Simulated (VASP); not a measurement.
TePb2S, 4 atoms in the cell. The structure is trigonal, space group R-3m (No. 166). The conventional cell has a = 4.444 Å, b = 4.444 Å, c = 21.780 Å, α = 90.00°, β = 90.00°, γ = 120.00°. Te (site symmetry -3m) is surrounded by 6 Pb at 3.25 Å. Pb (site symmetry 3m) has 3 S at 3.04 Å and 3 Te at 3.25 Å as nearest neighbours. Around S (site symmetry -3m) lie 6 Pb at 3.04 Å. The cell comes from a database or a generator and needn't be the stable form of this composition.

* Program: VASP 6.6.1
* Task: single point
* Functional: PBE
* Potentials or basis: VASP PAW PBE potentials, release 64 (Te, Pb_d, S)
* Cutoff: 520 eV
* k mesh: 9 × 9 × 9
* Occupations: gaussian, width 0.05 eV
* Spin: no spin polarisation
* Dipole correction: no
* Further INCAR settings: ALGO = Fast; EDIFF = 1e-06; NBANDS = 28

Potentials or basis: VASP PAW PBE potentials, release 64 (Te, Pb_d, S).

Command:

```bash
$ cat potpaw_PBE.64/Te/POTCAR potpaw_PBE.64/Pb_d/POTCAR potpaw_PBE.64/S/POTCAR > POTCAR
$ mpirun -np 1 vasp_std > vasp.out
```

Hardware: 1 thread of Intel(R) Xeon(R) Platinum 8259CL CPU @ 2.50GHz (Skylake/Cascade Lake) (shared host).

Task: How long does it take, and how much memory?

Result: Run time: 18 min on 1 thread of Intel(R) Xeon(R) Platinum 8259CL CPU @ 2.50GHz (Skylake/Cascade Lake), on a shared host, peak memory 0.68 GiB. Counts: scf iterations 14, k points 85.
